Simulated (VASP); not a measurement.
# SbPb (Fm-3m) in VASP: notebook

The runs below take SbPb through single point, with PBEsol.

Everything below comes from runs of VASP 6.6.1. Logs are shortened: lines on timing, memory, paths and dates and some standing lists are left out, and cuts for length are marked.

**1. The cell of the first run**

It takes space group Fm-3m (No. 225, cubic). Conventional cell: a = 6.258 Å, b = 6.258 Å, c = 6.258 Å, α = 90.00°, β = 90.00°, γ = 90.00°. Within 4.1 Å of Pb (site symmetry m-3m) lie 6 Sb at 3.13 Å. Sb (site symmetry m-3m) has 6 Pb at 3.13 Å within 4.1 Å.

**2. Single point, PBEsol (30.64 Å³/atom)**

The input, INCAR:

```
ALGO     = Normal         # electronic algorithm
EDIFF    = 1E-6           # SCF threshold, eV
ENCUT    = 500            # plane-wave cutoff, eV
GGA      = PS             # functional
GGA_COMPAT= False        
ISIF     = 2              # what is computed and relaxed
ISMEAR   = 0              # smearing method
LASPH    = True           # aspherical terms in the spheres
LCHARG   = False          # write CHGCAR
LREAL    = False          # projectors in reciprocal space
LWAVE    = False          # write WAVECAR
NBANDS   = 16             # bands
NELM     = 120            # most SCF steps
PREC     = Accurate       # precision mode
SIGMA    = 0.05           # smearing width, eV
```

The input, KPOINTS:

```
k-points
0
Gamma
  10 10 10
```

The input, POSCAR:

```
SbPb
1.0
    0.0000000000      3.1290623436      3.1290623436
    3.1290623436      0.0000000000      3.1290623436
    3.1290623436      3.1290623436      0.0000000000
Pb Sb
1 1
Direct
    0.0000000000      0.0000000000      0.0000000000
    0.5000000000      0.5000000000      0.5000000000
```

Potentials or basis: VASP PAW PBE potentials, release 64 (Pb_d, Sb).

Command:

```bash
> cat potpaw_PBE.64/Pb_d/POTCAR potpaw_PBE.64/Sb/POTCAR > POTCAR
> mpirun -np 1 vasp_std > vasp.out
```

OUTCAR:

```text
EDIFF = 1E-6
   ENCUT = 500
   GGA = PS
   ISIF = 2
   ISMEAR = 0
   LASPH = True
   LREAL = False
   NELM = 120
   PREC = Accurate

 ion  position               nearest neighbor table
   1  0.000  0.000  0.000-   2 3.13   2 3.13   2 3.13   2 3.13   2 3.13   2 3.13
   2  0.500  0.500  0.500-   1 3.13   1 3.13   1 3.13   1 3.13   1 3.13   1 3.13

  LATTYP: Found a face centered cubic cell.
 ALAT       =     6.2581246872

  Lattice vectors:

 A1 = (   0.0000000000,   3.1290623436,   3.1290623436)
 A2 = (   3.1290623436,   0.0000000000,   3.1290623436)
 A3 = (   3.1290623436,   3.1290623436,   0.0000000000)

Analysis of symmetry for initial positions (statically):
=====================================================================
 Subroutine PRICEL returns:
 Original cell was already a primitive cell.

 Routine SETGRP: Setting up the symmetry group for a
 face centered cubic supercell.

 Subroutine GETGRP returns: Found 48 space group operations
 (whereof 48 operations were pure point group operations)
 out of a pool of 48 trial point group operations.

The static configuration has the point symmetry O_h .

Analysis of symmetry for dynamics (positions and initial velocities):
=====================================================================
 Subroutine PRICEL returns:
 Original cell was already a primitive cell.

 Routine SETGRP: Setting up the symmetry group for a
 face centered cubic supercell.

 Subroutine GETGRP returns: Found 48 space group operations
 (whereof 48 operations were pure point group operations)
 out of a pool of 48 trial point group operations.

The dynamic configuration has the point symmetry O_h .

 Subroutine INISYM returns: Found 48 space group operations
 (whereof 48 operations are pure point group operations),
 and found     1 'primitive' translations

----------------------------------------------------------------------------------------

                                     Primitive cell

  volume of cell :      61.2735

  direct lattice vectors                    reciprocal lattice vectors
     0.000000000  3.129062344  3.129062344    -0.159792278  0.159792278  0.159792278
     3.129062344  0.000000000  3.129062344     0.159792278 -0.159792278  0.159792278
     3.129062344  3.129062344  0.000000000     0.159792278  0.159792278 -0.159792278

  length of vectors
     4.425162404  4.425162404  4.425162404     0.276768344  0.276768344  0.276768344

  position of ions in fractional coordinates (direct lattice)
     0.000000000  0.000000000  0.000000000
     0.500000000  0.500000000  0.500000000

  ion indices of the primitive-cell ions
   primitive index   ion index
                 1           1
                 2           2

----------------------------------------------------------------------------------------

 KPOINTS: k-points

Automatic generation of k-mesh.
 Grid dimensions read from file:
 generate k-points for:   10   10   10

 Generating k-lattice:

  Cartesian coordinates                     Fractional coordinates (reciprocal lattice)
    -0.015979228  0.015979228  0.015979228     0.100000000  0.000000000  0.000000000
     0.015979228 -0.015979228  0.015979228     0.000000000  0.100000000  0.000000000
     0.015979228  0.015979228 -0.015979228     0.000000000  0.000000000  0.100000000

  Length of vectors
     0.027676834  0.027676834  0.027676834

  Shift w.r.t. Gamma in fractional coordinates (k-lattice)
     0.000000000  0.000000000  0.000000000

 Subroutine IBZKPT returns following result:
 ===========================================

 Found     47 irreducible k-points:

 Following reciprocal coordinates:
            Coordinates               Weight
  0.000000  0.000000  0.000000      1.000000
  0.100000  0.000000  0.000000      8.000000
  0.200000  0.000000  0.000000      8.000000
  0.300000  0.000000  0.000000      8.000000
  0.400000  0.000000  0.000000      8.000000
  0.500000  0.000000  0.000000      4.000000
[... 16 lines left out ...]
  0.300000  0.300000  0.000000      6.000000
  0.400000  0.300000  0.000000     24.000000
 [... further k-points ...]
   k-points           NKPTS =     47   k-points in BZ     NKDIM =     47   number of bands    NBANDS=     16
   number of dos      NEDOS =    301   number of ions     NIONS =      2
   total plane-waves  NPLWV =  32768
   dimension x,y,z NGX =    32 NGY =   32 NGZ =   32
   dimension x,y,z NGXF=    64 NGYF=   64 NGZF=   64
   ions per type =               1   1
   NGX,Y,Z   is equivalent  to a cutoff of  12.02, 12.02, 12.02 a.u.
   NGXF,Y,Z  is equivalent  to a cutoff of  24.04, 24.04, 24.04 a.u.
 SYSTEM =  unknown system
   PREC   = accura    normal or accurate (medium, high low for compatibility)
   ISTART =      0    job   : 0-new  1-cont  2-samecut
   ICHARG =      2    charge: 1-file 2-atom 10-const
   ISPIN  =      1    spin polarized calculation?
   LNONCOLLINEAR =      F non collinear calculations
   LSORBIT =      F    spin-orbit coupling
   LASPH  =      T    aspherical Exc in radial PAW
   ENCUT  =  500.0 eV  36.75 Ry    6.06 a.u.   8.07  8.07  8.07*2*pi/ulx,y,z
   NELM   =    120;   NELMIN=  2; NELMDL= -5     # of ELM steps
   EDIFF  = 0.1E-05   stopping-criterion for ELM
   LREAL  =      F    real-space projection
   EDIFFG = 0.1E-04   stopping-criterion for IOM
   NSW    =      0    number of steps for IOM
   IBRION =     -1    ionic relax: 0-MD 1-quasi-New 2-CG
   NFREE  =      0    steps in history (QN), initial steepest desc. (CG)
   ISIF   =      2    stress and relaxation
   ISYM   =      2    0-nonsym 1-usesym 2-fastsym
   POTIM  = 0.5000    time-step for ionic-motion
   TEBEG  =    0.0;   TEEND  =   0.0 temperature during run
   PSTRESS=    0.0 pullay stress
   NELECT =      19.0000    total number of electrons
   NUPDOWN=      -1.0000    fix difference up-down
   EMIN   =  10.00;   EMAX   =-10.00  energy-range for DOS
   EFERMI =   0.00;   METHOD = LEGACY
   ISMEAR =     0;   SIGMA  =   0.05  broadening in eV -4-tet -1-fermi 0-gaus
   EFERMI_NEDOS =   21; number of points for ismear=-14 and -15
   IALGO  =     38    algorithm
   IMIX   =      4    mixing-type and parameters
     AMIX     =   0.40;   BMIX     =  1.00
     AMIX_MAG =   1.60;   BMIX_MAG =  1.00
  volume/ion in A,a.u.               =      30.64       206.75
  Fermi-wavevector in a.u.,A,eV,Ry     =   1.108073  2.093955 16.705592  1.227826
  Thomas-Fermi vector in A             =   2.244596
   LORBIT       =      0    0 simple, 1 ext, 2 COOP (PROOUT), +10 PAW based schemes
   GGA     = PS    functional components
   LHFCALC =     F    Hartree Fock is set to
   AEXX    =    0.0000 exact exchange contribution
   IVDW    =     0    specifies the selected vdW correction
   LEPSILON=     F    determine dielectric tensor
   LRPA    =     F    only Hartree local field effects (RPA)
 non-spin polarized calculation
 Gauss-broadening in eV      SIGMA  =   0.05
  energy-cutoff  :      500.00
  volume of cell :       61.27
 maximum number of plane-waves:      1588
   NGX = 17   NGY = 17   NGZ = 17

 number of electron      19.0000002 magnetization

 Free energy of the ion-electron system (eV)
  ---------------------------------------------------
  ext. energy  EPLUGINS =         0.00000000
  ---------------------------------------------------
  free energy    TOTEN  =        -8.39626105 eV

  energy without entropy =       -8.39566417  energy(sigma->0) =       -8.39596261

 E-fermi :   6.5192     XC(G=0):  -9.9078

 val. band max:        6.4442570347   @ k =   0.4000   0.0000   0.0000
 cond. band min:       6.5552339797   @ k =  -0.3000   0.2000   0.0000
 fundamental gap:      0.1109769450
 Fermi energy:         6.5191561203

 k-point     1 :       0.0000    0.0000    0.0000
  band No.  band energies     occupation
      1     -10.1436      2.00000
      2     -10.1436      2.00000
      3     -10.1176      2.00000
      4     -10.1176      2.00000
      5     -10.1176      2.00000
      6      -5.3047      2.00000
[... 8 lines left out ...]
     15      12.3698      0.00000
     16      12.3698      0.00000

 k-point     2 :       0.1000    0.0000    0.0000
  band No.  band energies     occupation
      1     -10.1455      2.00000
      2     -10.1455      2.00000
      3     -10.1174      2.00000
      4     -10.1157      2.00000
      5     -10.1156      2.00000
      6      -5.1939      2.00000
[... 8 lines left out ...]
     15      12.5778      0.00000
     16      12.5778      0.00000

 k-point     3 :       0.2000    0.0000    0.0000
  band No.  band energies     occupation
      1     -10.1511      2.00000
      2     -10.1511      2.00000
      3     -10.1168      2.00000
      4     -10.1098      2.00000
      5     -10.1098      2.00000
      6      -4.8627      2.00000
[... 8 lines left out ...]
     15      13.1508      0.00000
     16      13.1508      0.00000

 k-point     4 :       0.3000    0.0000    0.0000
  band No.  band energies     occupation
      1     -10.1586      2.00000
      2     -10.1586      2.00000
      3     -10.1164      2.00000
      4     -10.1019      2.00000
      5     -10.1019      2.00000
      6      -4.3156      2.00000
[... 8 lines left out ...]
     15      14.0455      0.00000
     16      14.0455      0.00000
[... 324 lines left out ...]
 k-point    22 :      -0.2000    0.2000    0.0000
  band No.  band energies     occupation
      1     -10.1619      2.00000
      2     -10.1592      2.00000
      3     -10.1137      2.00000
      4     -10.1035      2.00000
      5     -10.1000      2.00000
      6      -4.1367      2.00000
[... 8 lines left out ...]
     15      13.3046      0.00000
     16      15.7875      0.00000

 k-point    23 :       0.3000    0.3000    0.0000
  band No.  band energies     occupation
      1     -10.1949      2.00000
      2     -10.1327      2.00000
      3     -10.1282      2.00000
      4     -10.0927      2.00000
      5     -10.0927      2.00000
      6      -4.0159      2.00000
[... 8 lines left out ...]
     15      15.9131      0.00000
     16      15.9470      0.00000

 k-point    24 :       0.4000    0.3000    0.0000
  band No.  band energies     occupation
      1     -10.2047      2.00000
      2     -10.1337      2.00000
      3     -10.1282      2.00000
      4     -10.0884      2.00000
      5     -10.0869      2.00000
      6      -3.5301      2.00000
[... 8 lines left out ...]
     15      16.6347      0.00000
     16      16.7339      0.00000

 [... further k-points ...]

------------------------ aborting loop because EDIFF is reached ----------------------------------------

  FORCE on cell =-STRESS in cart. coord.  units (eV):
  Direction    XX          YY          ZZ          XY          YZ          ZX
  --------------------------------------------------------------------------------------
  -------------------------------------------------------------------------------------
  Total       -0.0110359     -0.0110359     -0.0110359      0.0000000      0.0000000     -0.0000000
  in kB       -0.2885653     -0.2885653     -0.2885653      0.0000000      0.0000000     -0.0000000
  external PRESSURE =      -0.2885653 kB  Pullay stress =       0.0000000 kB

 VOLUME and BASIS-vectors are now :
 -----------------------------------------------------------------------------
  energy-cutoff  :      500.00
  volume of cell :       61.27
      direct lattice vectors                 reciprocal lattice vectors
     0.000000000  3.129062344  3.129062344    -0.159792278  0.159792278  0.159792278
     3.129062344  0.000000000  3.129062344     0.159792278 -0.159792278  0.159792278
     3.129062344  3.129062344  0.000000000     0.159792278  0.159792278 -0.159792278

 POSITION                                       TOTAL-FORCE (eV/Angst)
 -----------------------------------------------------------------------------------
      0.00000      0.00000      0.00000         0.000000      0.000000     -0.000000
      3.12906      3.12906      3.12906        -0.000000      0.000000      0.000000
 -----------------------------------------------------------------------------------
    total drift:                                0.000000     -0.000000     -0.000000

  FREE ENERGIE OF THE ION-ELECTRON SYSTEM (eV)
  ---------------------------------------------------
  free  energy   TOTEN  =        -8.3962610468 eV

  energy  without entropy=       -8.3956641691  energy(sigma->0) =       -8.39596261
```

It took 23 s on 1 thread of Intel Xeon (Emerald Rapids), shared host; peak memory 0.2 GiB.

What came out:

```
Free energy            : -8.3963 eV
Pressure               : 0.0 GPa
Band gap on the k mesh : zero (an odd number of electrons rules out a gap without spin polarisation)
```

Caveat: the PAW data sets were made with another functional, which shifts forces and pressure a little; spin-orbit coupling is left out, which moves the levels of the heavy elements; an odd number of electrons without spin polarisation forces a metal; a magnetic or distorted state may lie lower.

**3. Single point, PBEsol (31.29 Å³/atom)**

This run uses another cell than the first one, of 31.29 Å³/atom.

The input, INCAR:

```
  PREC = Accurate
  ENCUT = 500
  EDIFF = 1E-6
  ISMEAR = 0
  SIGMA = 0.05
  LREAL = False
  LASPH = True
  NELM = 120
  ALGO = Normal
  ISIF = 2
  LWAVE = False
  LCHARG = False
  GGA = PS
  NBANDS = 16
  GGA_COMPAT = False
```

The input, KPOINTS:

```
Automatic mesh
0
Gamma
  10 10 10
```

The input, POSCAR:

```
SbPb
1.0
    0.0000000000      3.1511330204      3.1511330204
    3.1511330204      0.0000000000      3.1511330204
    3.1511330204      3.1511330204      0.0000000000
Pb Sb
1 1
Direct
    0.0000000000      0.0000000000      0.0000000000
    0.5000000000      0.5000000000      0.5000000000
```

Potentials or basis: VASP PAW PBE potentials, release 64 (Pb_d, Sb).

Command:

```bash
> cat potpaw_PBE.64/Pb_d/POTCAR potpaw_PBE.64/Sb/POTCAR > POTCAR
> mpirun -np 1 vasp_std > vasp.out
```

It took 28 s on 1 thread of Intel Xeon 8481C, shared host; peak memory 0.2 GiB.

Results (log left out):

```yaml
Free_energy: -8.3921 eV
Pressure: -1.1 GPa
Band_gap_on_the_k_mesh: zero (an odd number of electrons rules out a gap without spin polarisation)
```

Levels at points of the mesh, in eV from the Fermi level:
```csv
k point,band 7,band 8,band 9,band 10,band 11,band 12,band 13,band 14
"(0.00, 0.00, 0.00)",-4.00,-0.62,-0.62,-0.62,4.61,4.61,4.61,5.85
"(0.50, 0.00, 0.00)",-8.83,0.11,0.11,0.88,1.23,1.24,1.24,9.11
"(0.50, 0.50, 0.00)",-6.66,-4.64,-2.54,-2.54,3.05,6.64,6.64,8.57
```

Caveat: the PAW data sets were made with another functional, which shifts forces and pressure a little; spin-orbit coupling is left out, which moves the levels of the heavy elements; an odd number of electrons without spin polarisation forces a metal; a magnetic or distorted state may lie lower.

The gap in the log of VASP goes by the Fermi energy; the results here count the filled bands.